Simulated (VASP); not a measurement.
# Band gap of CaF2 (Fluorite): cutoff, mesh and cell, part 2 of 2

How far does the LDA gap of CaF2 (Fluorite) depend on cutoff, mesh and cell? The starting structure is a measured crystal structure from the Crystallography Open Database. Cell and atoms stay as given unless a step says otherwise.

VASP 6.6.1.

Results so far: reference 6.907 eV; cell and atoms relaxed by LDA 7.318 eV; no band path 6.908 eV.

### 5. Bands with a cutoff of 640 eV (continued)

Level of this step: LDA; plane waves and PAW (Ca_sv, F) (VASP).

From OUTCAR (step 5):

```text
  Total       -1.5891598     -1.5891598     -1.5891598      0.0000000      0.0000000     -0.0000000
  in kB      -62.5004371    -62.5004371    -62.5004371      0.0000000      0.0000000     -0.0000000
  external PRESSURE =     -62.5004371 kB  Pullay stress =       0.0000000 kB

 POSITION                                       TOTAL-FORCE (eV/Angst)
 -----------------------------------------------------------------------------------
      0.00000      0.00000      0.00000         0.000000     -0.000000      0.000000
      4.09650      4.09650      4.09650        -0.000000      0.000000      0.000000
      1.36550      1.36550      1.36550        -0.000000     -0.000000     -0.000000
 -----------------------------------------------------------------------------------
    total drift:                                0.000000     -0.000000      0.000000

  FREE ENERGIE OF THE ION-ELECTRON SYSTEM (eV)
  ---------------------------------------------------
  free  energy   TOTEN  =       -18.9642544869 eV

  energy  without entropy=      -18.9642544869  energy(sigma->0) =      -18.96425449

[... 1 part as in an earlier step ...]

[... 2 further parts left out ...]
[key lines of the parts left out:]
E-fermi :  -1.0815
```

With a cutoff of 640 eV the gap is 6.907 eV, -0.001 eV from the reference.

### 6. Bands with a 10×10×10 mesh

Against step 2 the input has a 10×10×10 mesh.

File INCAR:

```
SYSTEM = CaF2
PREC = Accurate
ENCUT = 460
EDIFF = 1E-06
NELM = 100
ISMEAR = 0
SIGMA = 0.03
LREAL = .FALSE.
ALGO = Normal
GGA = CA
NBANDS = 25
LORBIT = 11
LWAVE = .FALSE.
LCHARG = .FALSE.
KPAR = 4
```

File POSCAR:

```
CaF2
1.0
    0.0000000000      2.7310000000      2.7310000000
    2.7310000000      0.0000000000      2.7310000000
    2.7310000000      2.7310000000      0.0000000000
Ca F
1 2
Direct
    0.0000000000      0.0000000000      0.0000000000
    0.7500000000      0.7500000000      0.7500000000
    0.2500000000      0.2500000000      0.2500000000
```

File KPOINTS:

```
Automatic mesh
0
Gamma
10 10 10
0 0 0
```

File KPOINTS_OPT:

```
Line mode
10
Line-mode
Reciprocal
  0.00000000   0.00000000   0.00000000 GAMMA
  0.50000000   0.00000000   0.50000000 X

  0.50000000   0.00000000   0.50000000 X
  0.50000000   0.25000000   0.75000000 W

  0.50000000   0.25000000   0.75000000 W
  0.37500000   0.37500000   0.75000000 K

  0.37500000   0.37500000   0.75000000 K
  0.00000000   0.00000000   0.00000000 GAMMA

  0.00000000   0.00000000   0.00000000 GAMMA
  0.50000000   0.50000000   0.50000000 L

  0.50000000   0.50000000   0.50000000 L
  0.62500000   0.25000000   0.62500000 U

  0.62500000   0.25000000   0.62500000 U
  0.50000000   0.25000000   0.75000000 W

  0.50000000   0.25000000   0.75000000 W
  0.50000000   0.50000000   0.50000000 L

  0.50000000   0.50000000   0.50000000 L
  0.37500000   0.37500000   0.75000000 K

  0.62500000   0.25000000   0.62500000 U
  0.50000000   0.00000000   0.50000000 X
```

PAW data sets: Ca_sv and F (LDA family, release 64).

The run is started by

```console
mpirun -np 4 vasp_std
```

The log of the run:

```text
[... set-up lines as in an earlier step ...]
 entering main loop
       N       E                     dE             d eps       ncg     rms          rms(c)
DAV:   1     0.178737279835E+03    0.17874E+03   -0.11997E+04  2358   0.887E+02
DAV:   2    -0.121288652073E+02   -0.19087E+03   -0.18295E+03  2674   0.271E+02
DAV:   3    -0.200653932759E+02   -0.79365E+01   -0.78907E+01  2824   0.559E+01
DAV:   4    -0.202364858646E+02   -0.17109E+00   -0.17096E+00  2967   0.731E+00
[...]
DAV:  11    -0.189655143704E+02    0.36305E-05   -0.59336E-05  2732   0.544E-02    0.138E-02
DAV:  12    -0.189655105920E+02    0.37784E-05   -0.11015E-05  2900   0.287E-02    0.192E-03
DAV:  13    -0.189655106783E+02   -0.86256E-07   -0.90129E-07  1942   0.759E-03
   1 F= -.18965511E+02 E0= -.18965511E+02  d E =-.169832E-46
 Start KPOINTS_OPT (optional k-point list driver)
k-point batch [1-47\100]
       N       E                     dE             ncg
DAV:   1    -0.454154496260E+04   -0.33333E+05     2350
DAV:   2    -0.134640247300E+05   -0.89225E+04     2746
DAV:   3    -0.138380537839E+05   -0.37403E+03     2852
DAV:   4    -0.138455859681E+05   -0.75322E+01     2725
DAV:   5    -0.138457051899E+05   -0.11922E+00     2740
DAV:   6    -0.138457082479E+05   -0.30581E-02     2772
DAV:   7    -0.138457083187E+05   -0.70720E-04     2668
DAV:   8    -0.138457083204E+05   -0.17898E-05     1880
DAV:   9    -0.138457083206E+05   -0.12234E-06     1382
[...]
k-point batch [95-100\100]
       N       E                     dE             ncg
DAV:   1     0.324564284226E+05   -0.57562E+04      300
DAV:   2     0.313075764606E+05   -0.11489E+04      360
DAV:   3     0.312558619468E+05   -0.51715E+02      365
DAV:   4     0.312547633469E+05   -0.10986E+01      306
DAV:   5     0.312547437643E+05   -0.19583E-01      349
DAV:   6     0.312547433238E+05   -0.44052E-03      316
DAV:   7     0.312547433130E+05   -0.10783E-04      351
DAV:   8     0.312547433127E+05   -0.24389E-06      198
```

The job ended after 70 s (4 MPI ranks of AMD EPYC 7R43, shared host; peak memory 0.62 GiB; 4.6 min of CPU time).

OUTCAR, selected parts (step 6):

```text
  Total       -1.9104885     -1.9104885     -1.9104885      0.0000000      0.0000000      0.0000000
  in kB      -75.1380480    -75.1380480    -75.1380480      0.0000000      0.0000000      0.0000000
  external PRESSURE =     -75.1380480 kB  Pullay stress =       0.0000000 kB

 POSITION                                       TOTAL-FORCE (eV/Angst)
 -----------------------------------------------------------------------------------
      0.00000      0.00000      0.00000         0.000000     -0.000000      0.000000
      4.09650      4.09650      4.09650        -0.000000     -0.000000     -0.000000
      1.36550      1.36550      1.36550         0.000000      0.000000      0.000000
 -----------------------------------------------------------------------------------
    total drift:                                0.000000      0.000000      0.000000

  FREE ENERGIE OF THE ION-ELECTRON SYSTEM (eV)
  ---------------------------------------------------
  free  energy   TOTEN  =       -18.9655106783 eV

  energy  without entropy=      -18.9655106783  energy(sigma->0) =      -18.96551068

[... 1 part as in an earlier step ...]

[... 2 further parts left out ...]
[key lines of the parts left out:]
E-fermi :  -1.0672
```

With a 10×10×10 mesh the gap is 6.907 eV, +0.000 eV from the reference.

### 7. The runs compared

| run | gap (eV) | change (eV) | core minutes |
| --- | --- | --- | --- |
| reference | 6.907 | - | 3.87 |
| cell and atoms relaxed by LDA | 7.318 | 0.411 | 3.4 |
| no band path | 6.908 | 0.0 | 1.05 |
| a cutoff of 640 eV | 6.907 | -0.001 | 4.93 |
| a 10×10×10 mesh | 6.907 | 0.0 | 4.67 |

Core minutes are wall time times ranks of the run shown, on a shared host.

### 8. Outcome

| Item | Value |
| --- | --- |
| reference gap | 6.907 eV |
| gap with cell and atoms relaxed by LDA | 7.318 eV |
| gap with no band path | 6.908 eV |
| gap with a cutoff of 640 eV | 6.907 eV |
| gap with a 10×10×10 mesh | 6.907 eV |

Among the runs that read a gap along the path, the one with cell and atoms relaxed by LDA moves it most, by +0.411 eV. On finer settings it changes by -0.001 eV with a cutoff of 640 eV and +0.000 eV with a 10×10×10 mesh. The functional's own error isn't tested here. Further runs on this material are not shown.

[Lines on the potential files, build, host, timing and source positions are cut from VASP's logs without a mark.]

[Logs are printed without paths, hosts, clocks, repeated set-up lines and the standing remarks that a program may print on its own settings, such as how far it seeks lower states.]

[Hosts, paths, dates, database ids (printed as entryN), source tags and the programs' standing remarks are cut or masked in the printed files.]
